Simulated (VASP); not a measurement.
# GdAlO3 (Pm-3m) in VASP: a series of runs

GdAlO3 is run at these levels: PBEsol+D4; tasks: single point.

Everything below comes from runs of VASP 6.6.1. Logs are shortened: lines on timing, memory, paths and dates and some standing lists are left out, and cuts for length are marked.

### 1 The cell of the first run

It takes space group Pm-3m (No. 221, cubic). The conventional cell has a = 3.735 Å, b = 3.735 Å, c = 3.735 Å, α = 90.00°, β = 90.00°, γ = 90.00°. Within 3.5 Å of Gd (site symmetry m-3m) lie 12 O at 2.64 Å and 8 Al at 3.23 Å. Al (site symmetry m-3m) has 6 O at 1.87 Å within 2.5 Å. Within 2.5 Å of O (site symmetry 4/mmm) lie 2 Al at 1.87 Å.

### 2 Single point, PBEsol+D4, collinear spin, ferromagnetic start

File INCAR:

```
SYSTEM = GdAlO3
  PREC = Accurate
  ENCUT = 600
  EDIFF = 1E-6
  ISMEAR = -1
  SIGMA = 0.15
  LREAL = .FALSE.
  LASPH = .TRUE.
  NELM = 200
  ALGO = Normal
  ISIF = 2
  LWAVE = .FALSE.
  LCHARG = .FALSE.
  ISPIN = 2
  MAGMOM = 7 0 0 0 0
  LORBIT = 11
  LMAXMIX = 6
  GGA = PS
  IVDW = 13
  NBANDS = 32
  GGA_COMPAT = .FALSE.
```

File KPOINTS:

```
Automatic mesh
0
G
  3 3 3
  0 0 0
```

File POSCAR:

```
GdAlO3
1.0
    3.7353300000      0.0000000000      0.0000000000
    0.0000000000      3.7353300000      0.0000000000
    0.0000000000      0.0000000000      3.7353300000
Gd Al O
1 1 3
Direct
    0.0000000000      0.0000000000      0.0000000000
    0.5000000000      0.5000000000      0.5000000000
    0.0000000000      0.5000000000      0.5000000000
    0.5000000000      0.0000000000      0.5000000000
    0.5000000000      0.5000000000      0.0000000000
```

Potentials or basis: VASP PAW PBE potentials, release 64 (Gd, Al, O).

Run with:

```
> cat potpaw_PBE.64/Gd/POTCAR potpaw_PBE.64/Al/POTCAR potpaw_PBE.64/O/POTCAR > POTCAR
> mpirun -np 1 vasp_std > vasp.out
```

OUTCAR:

```text
SYSTEM = GdAlO3
   PREC = Accurate
   ENCUT = 600
   EDIFF = 1E-6
   ISMEAR = -1
   LREAL = .FALSE.
   LASPH = .TRUE.
   NELM = 200
   ISIF = 2
   ISPIN = 2
   LORBIT = 11
   GGA = PS
   IVDW = 13

 ion  position               nearest neighbor table
   1  0.000  0.000  0.000-   3 2.64   4 2.64   5 2.64   3 2.64   4 2.64   3 2.64   5 2.64   3 2.64
                             4 2.64   5 2.64   4 2.64   5 2.64   2 3.23   2 3.23   2 3.23   2 3.23
   2  0.500  0.500  0.500-   3 1.87   4 1.87   5 1.87   5 1.87   4 1.87   3 1.87   1 3.23   1 3.23
                             1 3.23   1 3.23   1 3.23   1 3.23   1 3.23   1 3.23
   3  0.000  0.500  0.500-   2 1.87   2 1.87   1 2.64   1 2.64   1 2.64   1 2.64
   4  0.500  0.000  0.500-   2 1.87   2 1.87   1 2.64   1 2.64   1 2.64   1 2.64
   5  0.500  0.500  0.000-   2 1.87   2 1.87   1 2.64   1 2.64   1 2.64   1 2.64

  LATTYP: Found a simple cubic cell.
 ALAT       =     3.7353300000

  Lattice vectors:

 A1 = (   3.7353300000,   0.0000000000,   0.0000000000)
 A2 = (   0.0000000000,   3.7353300000,   0.0000000000)
 A3 = (   0.0000000000,   0.0000000000,   3.7353300000)

Analysis of symmetry for initial positions (statically):
=====================================================================
 Subroutine PRICEL returns:
 Original cell was already a primitive cell.

 Routine SETGRP: Setting up the symmetry group for a
 simple cubic supercell.

 Subroutine GETGRP returns: Found 48 space group operations
 (whereof 48 operations were pure point group operations)
 out of a pool of 48 trial point group operations.

The static configuration has the point symmetry O_h .

Analysis of symmetry for dynamics (positions and initial velocities):
=====================================================================
 Subroutine PRICEL returns:
 Original cell was already a primitive cell.

 Routine SETGRP: Setting up the symmetry group for a
 simple cubic supercell.

 Subroutine GETGRP returns: Found 48 space group operations
 (whereof 48 operations were pure point group operations)
 out of a pool of 48 trial point group operations.

The dynamic configuration has the point symmetry O_h .

Analysis of structural, dynamic, and magnetic symmetry:
=====================================================================
 Subroutine PRICEL returns:
 Original cell was already a primitive cell.

 Routine SETGRP: Setting up the symmetry group for a
 simple cubic supercell.

 Subroutine GETGRP returns: Found 48 space group operations
 (whereof 48 operations were pure point group operations)
 out of a pool of 48 trial point group operations.

The overall configuration has the point symmetry O_h .

 Subroutine INISYM returns: Found 48 space group operations
 (whereof 48 operations are pure point group operations),
 and found     1 'primitive' translations

[... 123 lines left out ...]
  free energy    TOTEN  =       -48.25005545 eV

  energy without entropy =      -48.24787623  energy(sigma->0) =      -48.24896584

 E-fermi :   5.8283     XC(G=0): -12.2870

 val. band max:        4.8525080636   @ k =   0.3333   0.3333   0.3333
 cond. band min:       7.0975073919   @ k =   0.3333   0.0000   0.0000
 fundamental gap:      2.2449993284
 Fermi energy:         5.8283332644

 spin component 1

 k-point     1 :       0.0000    0.0000    0.0000
  band No.  band energies     occupation
      1     -38.6487      1.00000
      2     -15.9065      1.00000
      3     -15.9065      1.00000
      4     -15.9065      1.00000
      5     -13.7172      1.00000
      6     -11.1709      1.00000
[... 125 lines left out ...]
     30      16.1844      0.00000
     31      18.9029      0.00000
 Fermi energy:         5.8283332644

 spin component 2

 k-point     1 :       0.0000    0.0000    0.0000
  band No.  band energies     occupation
      1     -35.5589      1.00000
      2     -13.7340      1.00000
      3     -13.7340      1.00000
      4     -13.7340      1.00000
      5     -13.6705      1.00000
      6     -11.1516      1.00000
[... 125 lines left out ...]
     30      16.4555      0.00000
     31      19.1735      0.00000
 [bands above 31 left out]

------------------------ aborting loop because EDIFF is reached ----------------------------------------

  DFT-D4 for vdW energy calculation

  Edisp (eV):   -0.80606

  FORCE on cell =-STRESS in cart. coord.  units (eV):
  Direction    XX          YY          ZZ          XY          YZ          ZX
  --------------------------------------------------------------------------------------
  -------------------------------------------------------------------------------------
  Total      -2.80041    -2.80041    -2.80041    -0.00000    -0.00000    -0.00000
  in kB     -86.08837   -86.08837   -86.08837    -0.00000    -0.00000    -0.00000
  external pressure =      -86.09 kB  Pullay stress =        0.00 kB

 VOLUME and BASIS-vectors are now :
 -----------------------------------------------------------------------------
  energy-cutoff  :      600.00
  volume of cell :       52.12
      direct lattice vectors                 reciprocal lattice vectors
     3.735330000  0.000000000  0.000000000     0.267713964  0.000000000  0.000000000
     0.000000000  3.735330000  0.000000000     0.000000000  0.267713964  0.000000000
     0.000000000  0.000000000  3.735330000     0.000000000  0.000000000  0.267713964

 POSITION                                       TOTAL-FORCE (eV/Angst)
 -----------------------------------------------------------------------------------
      0.00000      0.00000      0.00000         0.000000      0.000000      0.000000
      1.86766      1.86766      1.86766         0.000000      0.000000      0.000000
      0.00000      1.86766      1.86766         0.000000      0.000000      0.000000
      1.86766      0.00000      1.86766         0.000000      0.000000      0.000000
      1.86766      1.86766      0.00000         0.000000      0.000000      0.000000
 -----------------------------------------------------------------------------------
    total drift:                                0.000000      0.000000     -0.000000

  FREE ENERGIE OF THE ION-ELECTRON SYSTEM (eV)
  ---------------------------------------------------
  free  energy   TOTEN  =       -49.0561141818 eV

  energy  without entropy=      -49.0539349590  energy(sigma->0) =      -49.05502457

 total charge

# of ion       s       p       d       f       tot
--------------------------------------------------
    1        2.008   5.617   0.371   7.036  15.031
    2        0.313   0.434   0.000   0.000   0.747
    3        1.545   3.544   0.000   0.000   5.089
    4        1.545   3.544   0.000   0.000   5.089
    5        1.545   3.544   0.000   0.000   5.089
--------------------------------------------------
tot          6.956  16.683   0.371   7.036  31.045

 magnetization (x)

# of ion       s       p       d       f       tot
--------------------------------------------------
    1       -0.008  -0.078   0.034   6.828   6.776
    2       -0.000  -0.000   0.000   0.000  -0.000
    3        0.001   0.008   0.000   0.000   0.008
    4        0.001   0.008   0.000   0.000   0.008
    5        0.001   0.008   0.000   0.000   0.008
--------------------------------------------------
tot         -0.006  -0.056   0.034   6.828   6.800
```

stdout:

```text
POSCAR found type information on POSCAR GdAlO
 POSCAR found :  3 types and       5 ions
 scaLAPACK will be used
 -----------------------------------------------------------------------------
|                                                                             |
|                                                                             |
|     You enforced a specific xc type in the INCAR file but a different       |
|     I HOPE YOU KNOW WHAT YOU ARE DOING!                                     |
|                                                                             |
 -----------------------------------------------------------------------------

 LDA part: xc-table for (Slater+PW92), standard interpolation
 POSCAR, INCAR and KPOINTS ok, starting setup
 FFT: planning ... GRIDC
 FFT: planning ... GRID_SOFT
 FFT: planning ... GRID
 WAVECAR not read
 entering main loop
```

Run time: 48 s. Hardware: 1 thread of Intel Xeon 8481C, shared host; peak memory 0.2 GiB.

What came out:

| Item | Value |
| --- | --- |
| Free energy | -49.0561 eV |
| Pressure | -8.6 GPa |
| Band gap on the k mesh | 2.25 eV (least direct gap 2.27 eV) |
| Net moment | 7.00 μB per cell |
| Site moments | Gd +6.78; Al -0.00; O +0.01 μB |
| Valence electrons inside the program's atomic spheres | Gd 15.03; Al 0.75; O 5.09 |
| Dispersion energy per atom | -0.161 eV |

Levels at points of the mesh, in eV from the valence-band top:
Spin up:
```
           k point  band 21  band 22  band 23  band 24  band 25  band 26
(0.00, 0.00, 0.00)    -0.30    -0.30    -0.30     2.98     2.98     4.98
```
Spin down:
```csv
k point,band 12,band 13,band 14,band 15,band 16,band 17,band 18,band 19,band 20,band 21
"(0.00, 0.00, 0.00)",-1.41,-1.41,-0.28,-0.28,-0.28,2.33,2.44,2.44,2.44,2.62
```

Caveat: the k points lie up to 0.56 Å⁻¹ apart; the PAW data sets were made with another functional, which shifts forces and pressure a little; spin-orbit coupling is left out, which moves the levels of the heavy elements; an odd mesh through Γ misses points on the zone boundary, where band edges can lie; a cell with one magnetic atom can't hold antiferromagnetic order, which such compounds often take; semilocal functionals describe open f shells poorly, which spoils levels, moments and volumes.

### 3 Single point, PBEsol+D4, collinear spin, ferromagnetic start

File INCAR:

```
SYSTEM = GdAlO3
ALGO     = Normal         ! electronic algorithm
EDIFF    = 1E-6           ! SCF threshold, eV
ENCUT    = 600            ! plane-wave cutoff, eV
GGA      = PS             ! functional
GGA_COMPAT= .False.      
ISIF     = 2              ! what is computed and relaxed
ISMEAR   = -1             ! smearing method
ISPIN    = 2              ! spin polarisation
IVDW     = 13             ! dispersion correction
LASPH    = .True.         ! aspherical terms in the spheres
LCHARG   = .True.         ! write CHGCAR
LELF     = .True.         ! ELF
LMAXMIX  = 6              ! l up to which the mixer works
LORBIT   = 11             ! projections on sites
LREAL    = .False.        ! projectors in reciprocal space
LVHAR    = .True.       
LWAVE    = .False.        ! write WAVECAR
MAGMOM   = 7 0 0 0 0      ! initial moments
NBANDS   = 32             ! bands
NELM     = 200            ! most SCF steps
PREC     = Accurate       ! precision mode
SIGMA    = 0.15           ! smearing width, eV
```

File KPOINTS:

```
k-points
0
Gamma
  6 6 6
  0 0 0
```

POSCAR is that of step 2.

Potentials or basis: VASP PAW PBE potentials, release 64 (Gd, Al, O).

Run with:

```
> cat potpaw_PBE.64/Gd/POTCAR potpaw_PBE.64/Al/POTCAR potpaw_PBE.64/O/POTCAR > POTCAR
> mpirun -np 1 vasp_std > vasp.out
```

Run time: 2.5 min. Hardware: 1 thread of Intel Xeon (Emerald Rapids), shared host; peak memory 0.24 GiB.

It converged, with:

```yaml
Free_energy: -49.0736 eV
Pressure: -8.8 GPa
Band_gap_on_the_k_mesh: 1.87 eV (least direct gap 1.92 eV)
Net_moment: 7.00 μB per cell
Site_moments: Gd +6.78; Al -0.00; O +0.01 μB
Valence_electrons_inside_the_program's_atomic_spheres: Gd 15.03; Al 0.75; O 5.09
Dispersion_energy_per_atom: -0.161 eV
```

Levels at points of the mesh, in eV from the valence-band top:
Spin up:
```
           k point  band 20  band 21  band 22  band 23  band 24  band 25  band 26  band 27
(0.00, 0.00, 0.00)    -1.21    -0.65    -0.65    -0.65     2.63     2.63     4.64     4.64
(0.50, 0.00, 0.00)    -1.90    -1.90    -1.46    -1.46     5.07     5.16     5.36     7.42
(0.50, 0.50, 0.00)    -2.07    -2.07    -1.88    -0.36     5.51     5.59     7.36     7.36
(0.50, 0.50, 0.50)    -1.85     0.00     0.00     0.00     4.59     4.59     4.59     6.73
```
Spin down:
```tsv
k point	band 14	band 15	band 16	band 17	band 18	band 19
(0.00, 0.00, 0.00)	-0.64	-0.64	-0.64	1.98	2.09	2.09
(0.50, 0.00, 0.00)	-2.29	-1.40	-1.40	1.87	1.93	1.97
(0.50, 0.50, 0.00)	-2.16	-1.87	-0.31	1.87	1.87	1.97
(0.50, 0.50, 0.50)	-0.31	-0.31	-0.31	1.92	1.92	1.92
```

Caveat: the cell stands under tension; the PAW data sets were made with another functional, which shifts forces and pressure a little; spin-orbit coupling is left out, which moves the levels of the heavy elements; a cell with one magnetic atom can't hold antiferromagnetic order, which such compounds often take; semilocal functionals describe open f shells poorly, which spoils levels, moments and volumes. The state reached can hang on the start; a lower one may exist.
